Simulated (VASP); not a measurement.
# Lattice of SbPd across functionals and dispersion corrections

How close do the usual functionals, with and without dispersion, come to the cell of SbPd? The levels: PBEsol, LDA, PBE, r2SCAN and PBEsol + D3(BJ). LASPH is on for some levels and off for others; the table marks which. The start is a cell from a database of measured crystal structures.

Method: PBEsol; plane waves and PAW (Sb, Pd), in the first sound run; inputs show where later runs differ, in VASP 6.6.1.

Report form: the programs' logs are mostly left out.

**1. Starting point**

Before any relaxation, the start is as follows. The structure is hexagonal, space group P6_3/mmc (No. 194). The conventional cell has a = 4.075 Å, b = 4.075 Å, c = 5.591 Å, α = 90.00°, β = 90.00°, γ = 120.00°. Sb has 6 Pd at 2.74 Å nearest. Nearest to Pd lie 6 Sb at 2.74 Å and 2 Pd at 2.80 Å. Farther neighbours are not listed.

**2. Relaxation with PBEsol**

Properties are meant for the cell that this level of theory prefers, so cell and atoms are relaxed first (ISIF = 3) until forces and stress are small; EDIFFG sets the threshold. PBEsol restores the gradient expansion of exchange and is tuned for the cells of solids.

INCAR

```
SYSTEM = SbPd
PREC = Accurate
ENCUT = 520
EDIFF = 1E-06
NELM = 100
ISMEAR = -1
SIGMA = 0.05
LREAL = .FALSE.
ALGO = Normal
GGA = PS
NBANDS = 21
LORBIT = 11
LWAVE = .FALSE.
LCHARG = .FALSE.
KPAR = 2
IBRION = 2
NSW = 60
ISIF = 3
EDIFFG = -0.01
```

POSCAR

```
SbPd
1.0
    4.0753000000      0.0000000000      0.0000000000
   -2.0376500000      3.5293133280      0.0000000000
    0.0000000000      0.0000000000      5.5910000000
Sb Pd
2 2
Direct
    0.3333333333      0.6666666667      0.2500000000
    0.6666666667      0.3333333333      0.7500000000
    0.0000000000      0.0000000000      0.0000000000
    0.0000000000      0.0000000000      0.5000000000
```

KPOINTS

```
Automatic mesh
0
Gamma
6 6 4
0 0 0
```

PAW data sets: Sb and Pd (PBE family, release 64).

The run is started by

```sh
$ mpirun -np 2 vasp_std
```

Run time: 16 s. Hardware: 2 MPI ranks of Intel Xeon 6975P-C (Granite Rapids), shared host; peak memory 0.4 GiB.

The k-mesh is coarse for a metal. The PAW data sets were made with PBE, which is usual practice but a small mismatch for other functionals. The run keeps the 24 symmetry operations of its start, so it cannot find a distortion of lower symmetry.

Little changed from the start: no atom moved by 0.005 Å and no cell edge by 0.1 %.

This step gave:

```yaml
electrons: 30
bands: 21
irreducible_k_points: 21
symmetry_operations: 24
free_energy_toten: -22.91 eV
energy_at_zero_smearing: -22.91 eV
fermi_energy: 9.447 eV
pressure: -0.02350 GPa
metallic: yes
scf_cycles_over_all_ionic_steps: 24
```

It ends with forces that vanish by symmetry and a pressure of -0.02 GPa. The volume lies +0.1 % from that of the database's start. The conventional cell has a = 4.076 and c = 5.594 Å.

**3. Relaxation with LDA**

This step: LDA; plane waves and PAW (Sb, Pd) (VASP 6.6.1).

LDA, the lowest rung, knows the local density alone.

Edit INCAR of step 2 so:

```diff
@@ -9,3 +9,3 @@
 ALGO = Normal
-GGA = PS
+GGA = CA
 NBANDS = 21
```

POSCAR is that of step 2.

KPOINTS is that of step 2.

The run is started by

```sh
$ mpirun -np 2 vasp_std
```

The job ended after 18 s (2 MPI ranks; peak memory 0.36 GiB; 35 s of CPU time).

The PAW data sets were made with PBE, though LDA sets exist; this is a small mismatch.

The steps of the relaxation:

| step | energy less that of the first step (eV) | largest force (eV/Å) | pressure (GPa) | volume (Å³) |
| --- | --- | --- | --- | --- |
| 1 | 0.0000 | 0.0000 | -2.28 | 80.42 |
| 2 | 0.0088 | 0.0000 | 3.38 | 77.13 |
| 3 | -0.0104 | 0.0000 | -0.03 | 79.00 |

| conventional cell, symmetrised | before | after | change |
| --- | --- | --- | --- |
| a (Å) | 4.075 | 4.051 | -0.6 % |
| b (Å) | 4.075 | 4.051 | -0.6 % |
| c (Å) | 5.591 | 5.558 | -0.6 % |
| volume (Å³/atom) | 20.10 | 19.75 | -1.8 % |

The relaxed structure:

```cif
data_structure
_symmetry_space_group_name_H-M 'P 1'
_symmetry_Int_Tables_number 1
_cell_length_a 4.0512
_cell_length_b 4.0512
_cell_length_c 5.5579
_cell_angle_alpha 90.000
_cell_angle_beta 90.000
_cell_angle_gamma 120.000
_cell_volume 79.00
loop_
_atom_site_label
_atom_site_type_symbol
_atom_site_fract_x
_atom_site_fract_y
_atom_site_fract_z
_atom_site_occupancy
Sb1 Sb 0.33333 0.66667 0.25000 1
Sb2 Sb 0.66667 0.33333 0.75000 1
Pd3 Pd 0.00000 0.00000 0.00000 1
Pd4 Pd 0.00000 0.00000 0.50000 1
```

Numbers from this step:

* free energy (TOTEN): -24.58 eV
* energy at zero smearing: -24.58 eV
* Fermi energy: 9.610 eV
* pressure: -0.02960 GPa
* SCF cycles over all ionic steps: 29

It ends at 19.75 Å³/atom, -1.8 % from the start, with -0.03 GPa left. The conventional cell has a = 4.051 and c = 5.558 Å.

**4. Relaxation with PBE**

This step: PBE; plane waves and PAW (Sb, Pd) (VASP 6.6.1).

PBE, the usual starting point, adds the gradient of the density.

Edit INCAR of step 3 so:

```diff
@@ -9,3 +9,3 @@
 ALGO = Normal
-GGA = CA
+GGA = PE
 NBANDS = 21
```

POSCAR is that of step 3.

KPOINTS is that of step 3.

The run is started by

```sh
$ mpirun -np 2 vasp_std
```

It took 37 s on 2 MPI ranks; peak memory 0.4 GiB; 73 s of CPU time.

Step by step:

| step | energy less that of the first step (eV) | largest force (eV/Å) | pressure (GPa) | volume (Å³) |
| --- | --- | --- | --- | --- |
| 1 | 0.0000 | 0.0000 | 5.55 | 80.42 |
| 2 | 0.0064 | 0.0000 | -4.75 | 88.80 |
| 3 | -0.0639 | 0.0000 | -0.05 | 84.33 |
| 4 | -0.0639 | 0.0000 | 0.05 | 84.25 |
| 5 | -0.0646 | 0.0000 | 0.06 | 84.25 |
| 6 | -0.0649 | 0.0000 | 0.07 | 84.24 |
| 7 | -0.0649 | 0.0000 | 0.07 | 84.24 |

| conventional cell, symmetrised | before | after | change |
| --- | --- | --- | --- |
| a (Å) | 4.075 | 4.124 | +1.2 % |
| b (Å) | 4.075 | 4.124 | +1.2 % |
| c (Å) | 5.591 | 5.721 | +2.3 % |
| volume (Å³/atom) | 20.10 | 21.06 | +4.8 % |

The relaxed structure:

```xyz
4
Lattice="4.1236 0.0000 0.0000 -2.0618 3.5712 0.0000 0.0000 0.0000 5.7206" Properties=species:S:1:pos:R:3 pbc="T T T"
Sb    0.0000    2.3808    1.4301
Sb    2.0618    1.1904    4.2904
Pd    0.0000    0.0000    0.0000
Pd    0.0000    0.0000    2.8603
```

It ends at 21.06 Å³/atom, +4.8 % from the start, with 0.07 GPa left. The conventional cell has a = 4.124 and c = 5.721 Å.

**5. Relaxation with r2SCAN**

This step: r2SCAN; plane waves and PAW (Sb, Pd) (VASP 6.6.1).

r2SCAN adds the kinetic-energy density, costs more than a GGA and is run with LASPH.

Edit INCAR of step 4 so:

```diff
@@ -9,3 +9,4 @@
 ALGO = Normal
-GGA = PE
+METAGGA = R2SCAN
+LASPH = .TRUE.
 NBANDS = 21
```

POSCAR is that of step 4.

KPOINTS is that of step 4.

The run is started by

```sh
$ mpirun -np 2 vasp_std
```

The job ended after 1.9 min (2 MPI ranks; peak memory 0.43 GiB; 3.9 min of CPU time).

Step by step:

| step | energy less that of the first step (eV) | largest force (eV/Å) | pressure (GPa) | volume (Å³) |
| --- | --- | --- | --- | --- |
| 1 | 0.0000 | 0.0000 | 3.08 | 80.42 |
| 2 | 0.0081 | 0.0000 | -3.33 | 85.00 |
| 3 | -0.0192 | 0.0000 | -0.04 | 82.45 |
| 4 | -0.0198 | 0.0000 | -0.02 | 82.43 |
| 5 | -0.0200 | 0.0000 | 0.01 | 82.41 |

| conventional cell, symmetrised | before | after | change |
| --- | --- | --- | --- |
| a (Å) | 4.075 | 4.096 | +0.5 % |
| b (Å) | 4.075 | 4.096 | +0.5 % |
| c (Å) | 5.591 | 5.673 | +1.5 % |
| volume (Å³/atom) | 20.10 | 20.60 | +2.5 % |

The relaxed structure:

```
Sb Pd
1.0
     4.09573    0.00000    0.00000
    -2.04787    3.54701    0.00000
     0.00000    0.00000    5.67272
Sb Pd
2 2
Direct
  0.33333 0.66667 0.25000
  0.66667 0.33333 0.75000
  0.00000 0.00000 0.00000
  0.00000 0.00000 0.50000
```

It ends at 20.60 Å³/atom, +2.5 % from the start, with 0.01 GPa left. The conventional cell has a = 4.096 and c = 5.673 Å.

**6. Relaxation with PBEsol + D3(BJ)**

This step: PBEsol with D3(BJ); plane waves and PAW (Sb, Pd) (VASP 6.6.1).

A dispersion term adds the long-range attraction that semilocal functionals lack. D3 with Becke-Johnson damping keeps a finite attraction at short range.

Edit INCAR of step 5 so:

```diff
@@ -9,4 +9,4 @@
 ALGO = Normal
-METAGGA = R2SCAN
-LASPH = .TRUE.
+GGA = PS
+IVDW = 12
 NBANDS = 21
```

POSCAR is that of step 5.

KPOINTS is that of step 5.

The run is started by

```sh
$ mpirun -np 2 vasp_std
```

The job ended after 31 s (2 MPI ranks; peak memory 0.42 GiB).

It ends at 19.42 Å³/atom, -3.4 % from the start, with -0.04 GPa left. The conventional cell has a = 4.027 and c = 5.530 Å. Against plain PBEsol, the dispersion term moves a by -1.2 % and c by -1.2 %.

**7. The cells as a table**

This step: relaxed cells at several levels; plane waves and PAW (VASP 6.6.1).

Derived from the runs above.

Lengths are those of the conventional cell; cost is the wall time of each run, as given at its step, times its ranks, without the set-up around it; LASPH differs between rows, which moves results and costs too. Results by level, by row:

| level | volume (Å³/atom) | change from the start (%) | a (Å) | c (Å) | cost (core minutes) | LASPH |
| --- | --- | --- | --- | --- | --- | --- |
| PBEsol | 20.12 | 0.1 | 4.076 | 5.594 | 0.54 | off |
| LDA | 19.75 | -1.8 | 4.051 | 5.558 | 0.607 | off |
| PBE | 21.06 | 4.8 | 4.124 | 5.721 | 1.23 | off |
| r2SCAN | 20.6 | 2.5 | 4.096 | 5.673 | 3.9 | on |
| PBEsol + D3(BJ) | 19.42 | -3.4 | 4.027 | 5.53 | 1.03 | off |

**8. Summary of results**

```
volume, PBEsol          : 20.12 Å³/atom
volume, LDA             : 19.75 Å³/atom
volume, PBE             : 21.06 Å³/atom
volume, r2SCAN          : 20.60 Å³/atom
volume, PBEsol + D3(BJ) : 19.42 Å³/atom
```

In words: For SbPd the levels give volumes between 19.42 Å³/atom (PBEsol + D3(BJ)) and 21.06 Å³/atom (PBE), a spread of 8.5 %, while the cost of the finished runs spans a factor of 7.2. Against the volume of the start, a cell from experiment, PBEsol comes nearest (+0.1 %) and PBE lies farthest (+4.8 %); thermal expansion is in that cell alone. Within 2 % of it: PBEsol and LDA. The costs hold the number of ionic steps as well as the price of the functional. Against the listed lengths the levels give a from -1.2 % to +1.2 % and c from -1.1 % to +2.3 %. Adding D3(BJ) to PBEsol changes the volume by -3.5 % (a by -1.2 % and c by -1.2 %). Within 0.02 Å all end in space group P6_3/mmc; the runs can't lower the symmetry of the start. The k-sampling is coarse for a metal, so the Fermi level, pressures and the shape of the cell carry errors. LASPH is on for some levels and off for others, so differences between them are not the functional's alone. Each is a single relaxation on the plane waves of the start cell, so larger changes of volume carry a basis-set error that was not tested here. Zero-point and thermal expansion are not included.

[Lines on the potential files, build, host, timing and source positions are cut from VASP's logs without a mark.]

[Logs are printed without paths, hosts, clocks, repeated set-up lines and the standing remarks that a program may print on its own settings, such as how far it seeks lower states.]

[Hosts, paths, dates, database ids (printed as entryN), source tags and the programs' standing remarks are cut or masked in the printed files.]

[A measured line is paired with the nearest computed mode of its activity, which favours agreement.]

[In band tables of VASP the shares of atoms and orbitals are scaled to a sum of 1 inside the atoms' spheres.]
